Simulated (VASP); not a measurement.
# Nb3Pd in VASP: further runs

The runs below take Nb3Pd through single point, with PBEsol, LDA.

Program: VASP 6.6.1. These are calculated values, not measurements. Logs are shortened: lines on timing, memory, paths and dates and some standing lists are left out, and cuts for length are marked.

### 1 The cell of the first run

The typed cell holds 4 atoms: a = 2.808 Å, b = 2.808 Å, c = 9.077 Å, α = 90.00°, β = 90.00°, γ = 104.32°.

### 2 Single point, PBEsol (atoms moved at random)

INCAR

```
SYSTEM = Nb3Pd
PREC = Accurate
ENCUT = 520
EDIFF = 1E-6
ISMEAR = -1
SIGMA = 0.05
LREAL = .FALSE.
LASPH = .TRUE.
NELM = 80
ALGO = Fast
ISIF = 2
LWAVE = .FALSE.
LCHARG = .FALSE.
GGA = PS
NBANDS = 32
```

KPOINTS

```
regular mesh
0
G
  10 10 3
  0 0 0
```

POSCAR

```
Nb3Pd
1.0
    1.7225924500     -2.2173624700      0.0000000000
    1.7225924500      2.2173624700      0.0000000000
    0.0000000000      0.0000000000      9.0767139700
Pd Nb
1 3
Direct
   -0.0138740000     -0.0041070000      0.0022190000
    0.5086900000      0.4923530000      0.2412110000
    0.0051010000      0.0149700000      0.5025470000
    0.4950760000      0.4968820000      0.7569280000
```

Potentials or basis: VASP PAW PBE potentials, release 64 (Pd, Nb_sv).

Launch:

```bash
cat potpaw_PBE.64/Pd/POTCAR potpaw_PBE.64/Nb_sv/POTCAR > POTCAR
mpirun -np 1 vasp_std > vasp.out
```

OUTCAR:

```text
SYSTEM = Nb3Pd
   PREC = Accurate
   ENCUT = 520
   EDIFF = 1E-6
   ISMEAR = -1
   LREAL = .FALSE.
   LASPH = .TRUE.
   NELM = 80
   ISIF = 2
   GGA = PS

 ion  position               nearest neighbor table
   1  0.986  0.996  0.002-   2 2.75   2 2.79   4 2.80   4 2.83   2 3.06   4 3.13   2 3.14   4 3.15

   2  0.509  0.492  0.241-   1 2.75   1 2.79   3 2.91   3 2.95   1 3.06   1 3.14
   3  0.005  0.015  0.503-   4 2.85   4 2.91   2 2.91   2 2.95
   4  0.495  0.497  0.757-   1 2.80   1 2.83   3 2.85   3 2.91   1 3.13   1 3.15

  LATTYP: Found a base centered orthorhombic cell.
 ALAT       =     3.4451849000
 B/A-ratio  =     1.2872240732
 C/A-ratio  =     2.6346086592

  Lattice vectors:

 A1 = (   1.7225924500,  -2.2173624700,   0.0000000000)
 A2 = (   1.7225924500,   2.2173624700,   0.0000000000)
 A3 = (   0.0000000000,   0.0000000000,   9.0767139700)

Analysis of symmetry for initial positions (statically):
=====================================================================
 Subroutine PRICEL returns:
 Original cell was already a primitive cell.

 Routine SETGRP: Setting up the symmetry group for a
 base centered orthorhombic supercell.

 Subroutine GETGRP returns: Found  1 space group operations
 (whereof  1 operations were pure point group operations)
 out of a pool of  8 trial point group operations.

The static configuration has the point symmetry C_1 .

Analysis of symmetry for dynamics (positions and initial velocities):
=====================================================================
 Subroutine PRICEL returns:
 Original cell was already a primitive cell.

 Routine SETGRP: Setting up the symmetry group for a
 base centered orthorhombic supercell.

 Subroutine GETGRP returns: Found  1 space group operations
 (whereof  1 operations were pure point group operations)
 out of a pool of  8 trial point group operations.

The dynamic configuration has the point symmetry C_1 .

 Subroutine INISYM returns: Found  1 space group operations
 (whereof  1 operations are pure point group operations),
 and found     1 'primitive' translations

----------------------------------------------------------------------------------------

                                     Primitive cell

  volume of cell :      69.3390

  direct lattice vectors                    reciprocal lattice vectors
     1.722592450 -2.217362470  0.000000000     0.290260183 -0.225493128  0.000000000
     1.722592450  2.217362470  0.000000000     0.290260183  0.225493128  0.000000000
     0.000000000  0.000000000  9.076713970     0.000000000  0.000000000  0.110172030

  length of vectors
     2.807849902  2.807849902  9.076713970     0.367556968  0.367556968  0.110172030

  position of ions in fractional coordinates (direct lattice)
     0.986126000  0.995893000  0.002219000
     0.508690000  0.492353000  0.241211000
     0.005101000  0.014970000  0.502547000
     0.495076000  0.496882000  0.756928000

  ion indices of the primitive-cell ions
   primitive index   ion index
                 1           1
                 2           2
                 3           3
                 4           4

----------------------------------------------------------------------------------------

 KPOINTS: regular mesh

Automatic generation of k-mesh.
 Grid dimensions read from file:
 generate k-points for:   10   10    3

 Generating k-lattice:

  Cartesian coordinates                     Fractional coordinates (reciprocal lattice)
     0.029026018 -0.022549313  0.000000000     0.100000000  0.000000000  0.000000000
     0.029026018  0.022549313  0.000000000     0.000000000  0.100000000  0.000000000
     0.000000000  0.000000000  0.036724010     0.000000000  0.000000000  0.333333333

  Length of vectors
     0.036755697  0.036755697  0.036724010

  Shift w.r.t. Gamma in fractional coordinates (k-lattice)
     0.000000000  0.000000000  0.000000000

 Subroutine IBZKPT returns following result:
 ===========================================

 Found    152 irreducible k-points:

 Following reciprocal coordinates:
            Coordinates               Weight
  0.000000  0.000000  0.000000      1.000000
  0.100000 -0.000000  0.000000      2.000000
 -0.000000  0.100000  0.000000      2.000000
  0.200000 -0.000000  0.000000      2.000000
 -0.000000  0.200000  0.000000      2.000000
  0.300000  0.000000  0.000000      2.000000
[... 16 lines left out ...]
 -0.300000  0.100000  0.000000      2.000000
  0.100000 -0.300000  0.000000      2.000000
 [... further k-points ...]
   k-points           NKPTS =    152   k-points in BZ     NKDIM =    152   number of bands    NBANDS=     32
   number of dos      NEDOS =    301   number of ions     NIONS =      4
   total plane-waves  NPLWV =  40320
   dimension x,y,z NGX =    24 NGY =   24 NGZ =   70
   dimension x,y,z NGXF=    48 NGYF=   48 NGZF=  140
   ions per type =               1   3
   NGX,Y,Z   is equivalent  to a cutoff of  14.21, 14.21, 12.82 a.u.
   NGXF,Y,Z  is equivalent  to a cutoff of  28.42, 28.42, 25.64 a.u.
 SYSTEM =  Nb3Pd
   PREC   = accura    normal or accurate (medium, high low for compatibility)
   ISTART =      0    job   : 0-new  1-cont  2-samecut
   ICHARG =      2    charge: 1-file 2-atom 10-const
   ISPIN  =      1    spin polarized calculation?
   LNONCOLLINEAR =      F non collinear calculations
   LSORBIT =      F    spin-orbit coupling
   LASPH  =      T    aspherical Exc in radial PAW
   ENCUT  =  520.0 eV  38.22 Ry    6.18 a.u.   5.22  5.22 16.88*2*pi/ulx,y,z
   NELM   =     80;   NELMIN=  2; NELMDL= -5     # of ELM steps
   EDIFF  = 0.1E-05   stopping-criterion for ELM
   LREAL  =      F    real-space projection
   EDIFFG = 0.1E-04   stopping-criterion for IOM
   NSW    =      0    number of steps for IOM
   IBRION =     -1    ionic relax: 0-MD 1-quasi-New 2-CG
   NFREE  =      0    steps in history (QN), initial steepest desc. (CG)
   ISIF   =      2    stress and relaxation
   ISYM   =      2    0-nonsym 1-usesym 2-fastsym
   POTIM  = 0.5000    time-step for ionic-motion
   TEBEG  =    0.0;   TEEND  =   0.0 temperature during run
   PSTRESS=    0.0 pullay stress
   NELECT =      49.0000    total number of electrons
   NUPDOWN=      -1.0000    fix difference up-down
   EMIN   =  10.00;   EMAX   =-10.00  energy-range for DOS
   EFERMI =   0.00;   METHOD = LEGACY
   ISMEAR =    -1;   SIGMA  =   0.05  broadening in eV -4-tet -1-fermi 0-gaus
   EFERMI_NEDOS =   21; number of points for ismear=-14 and -15
   IALGO  =     68    algorithm
   IMIX   =      4    mixing-type and parameters
     AMIX     =   0.40;   BMIX     =  1.00
     AMIX_MAG =   1.60;   BMIX_MAG =  1.00
  volume/ion in A,a.u.               =      17.33       116.98
  Fermi-wavevector in a.u.,A,eV,Ry     =   1.458190  2.755580 28.930329  2.126319
  Thomas-Fermi vector in A             =   2.574904
   LORBIT       =      0    0 simple, 1 ext, 2 COOP (PROOUT), +10 PAW based schemes
   GGA     = PS    functional components
   LHFCALC =     F    Hartree Fock is set to
   AEXX    =    0.0000 exact exchange contribution
   IVDW    =     0    specifies the selected vdW correction
   LEPSILON=     F    determine dielectric tensor
   LRPA    =     F    only Hartree local field effects (RPA)
 non-spin polarized calculation
 RMM-DIIS sequential band-by-band and
  energy-cutoff  :      520.00
  volume of cell :       69.34
 maximum number of plane-waves:      1884
 NGX is ok and might be reduce to    24
   NGX = 11   NGY = 11   NGZ = 33

 number of electron      49.0000000 magnetization

 Free energy of the ion-electron system (eV)
  ---------------------------------------------------
  ext. energy  EPLUGINS =         0.00000000
  ---------------------------------------------------
  free energy    TOTEN  =       -39.44925189 eV

  energy without entropy =      -39.42030532  energy(sigma->0) =      -39.43477860

 E-fermi :  10.8499     XC(G=0): -12.7452

 val. band max:       10.8403184078   @ k =   0.4000  -0.4000   0.3333
 cond. band min:      10.8607677274   @ k =  -0.2000   0.4000  -0.3333
 fundamental gap:      0.0204493196
 Fermi energy:        10.8499325097

 k-point     1 :       0.0000    0.0000    0.0000
  band No.  band energies     occupation
      1     -43.7015      2.00000
      2     -43.6827      2.00000
      3     -43.3207      2.00000
      4     -20.1278      2.00000
      5     -19.8464      2.00000
      6     -19.3079      2.00000
[... 24 lines left out ...]
     31      14.0647      0.00000
     32      14.5032      0.00000

 k-point     2 :       0.1000   -0.0000    0.0000
  band No.  band energies     occupation
      1     -43.6870      2.00000
      2     -43.6695      2.00000
      3     -43.3091      2.00000
      4     -20.1001      2.00000
      5     -19.8437      2.00000
      6     -19.3656      2.00000
[... 24 lines left out ...]
     31      13.8605      0.00000
     32      14.3887      0.00000

 k-point     3 :      -0.0000    0.1000    0.0000
  band No.  band energies     occupation
      1     -43.6870      2.00000
      2     -43.6695      2.00000
      3     -43.3091      2.00000
      4     -20.1002      2.00000
      5     -19.8437      2.00000
      6     -19.3656      2.00000
[... 24 lines left out ...]
     31      13.8318      0.00000
     32      14.4566      0.00000

 k-point     4 :       0.2000   -0.0000    0.0000
  band No.  band energies     occupation
      1     -43.6488      2.00000
      2     -43.6348      2.00000
      3     -43.2787      2.00000
      4     -20.0308      2.00000
      5     -19.8528      2.00000
      6     -19.6062      2.00000
[... 654 lines left out ...]
     31      14.2789      0.00000
     32      14.8731      0.00000

 k-point    23 :      -0.3000    0.1000    0.0000
  band No.  band energies     occupation
      1     -43.5948      2.00000
      2     -43.5828      2.00000
      3     -43.2299      2.00000
      4     -20.0086      2.00000
      5     -19.9022      2.00000
      6     -19.8396      2.00000
[... 24 lines left out ...]
     31      13.6178      0.00000
     32      14.3359      0.00000

 k-point    24 :       0.1000   -0.3000    0.0000
  band No.  band energies     occupation
      1     -43.5948      2.00000
      2     -43.5828      2.00000
      3     -43.2298      2.00000
      4     -20.0088      2.00000
      5     -19.9017      2.00000
      6     -19.8395      2.00000
[... 24 lines left out ...]
     31      13.6179      0.00000
     32      14.3842      0.00000

 [... further k-points ...]

------------------------ aborting loop because EDIFF is reached ----------------------------------------

  FORCE on cell =-STRESS in cart. coord.  units (eV):
  Direction    XX          YY          ZZ          XY          YZ          ZX
  --------------------------------------------------------------------------------------
  -------------------------------------------------------------------------------------
  Total       -3.0863449     -2.9709816     -3.1457857     -0.0022005     -0.0939875     -0.0401085
  in kB      -71.3143873    -68.6487555    -72.6878523     -0.0508463     -2.1717158     -0.9267632
  external PRESSURE =     -70.8836650 kB  Pullay stress =       0.0000000 kB

 VOLUME and BASIS-vectors are now :
 -----------------------------------------------------------------------------
  energy-cutoff  :      520.00
  volume of cell :       69.34
      direct lattice vectors                 reciprocal lattice vectors
     1.722592450 -2.217362470  0.000000000     0.290260183 -0.225493128  0.000000000
     1.722592450  2.217362470  0.000000000     0.290260183  0.225493128  0.000000000
     0.000000000  0.000000000  9.076713970     0.000000000  0.000000000  0.110172030

 POSITION                                       TOTAL-FORCE (eV/Angst)
 -----------------------------------------------------------------------------------
      3.41421      0.02166      0.02014         0.086358     -0.039517     -0.193194
      1.72439     -0.03623      2.18940         0.015010      0.131380     -0.016352
      0.03457      0.02188      4.56148        -0.185108     -0.134411     -0.227589
      1.70874      0.00400      6.87042         0.083739      0.042548      0.437135
 -----------------------------------------------------------------------------------
    total drift:                                0.000296     -0.000178     -0.000368

  FREE ENERGIE OF THE ION-ELECTRON SYSTEM (eV)
  ---------------------------------------------------
  free  energy   TOTEN  =       -39.4492518871 eV

  energy  without entropy=      -39.4203053156  energy(sigma->0) =      -39.43477860
```

Wall time 11 min (1 thread of Intel Xeon Platinum 8488C (Sapphire Rapids), shared host); peak memory 0.4 GiB.

Results:

| Item | Value |
| --- | --- |
| Free energy | -39.4493 eV |
| Pressure | -7.1 GPa |
| Largest force | 0.447 eV/Å |
| Band gap on the k mesh | zero (an odd number of electrons rules out a gap without spin polarisation) |

Forces in eV/Å, atoms in the order of the input:
```
Pd   0.086 -0.040 -0.193
Nb   0.015  0.131 -0.016
Nb  -0.185 -0.134 -0.228
Nb   0.084  0.043  0.437
```

Stress tensor (GPa, compression positive):
```
-7.13 -0.01 -0.09
-0.01 -6.86 -0.22
-0.09 -0.22 -7.27
```

Caveat: the cell differs from its parent crystal (atoms moved at random); the cell stands under tension; the PAW data sets were made with another functional, which shifts forces and pressure a little.

(Continued in part 2 of 2.)
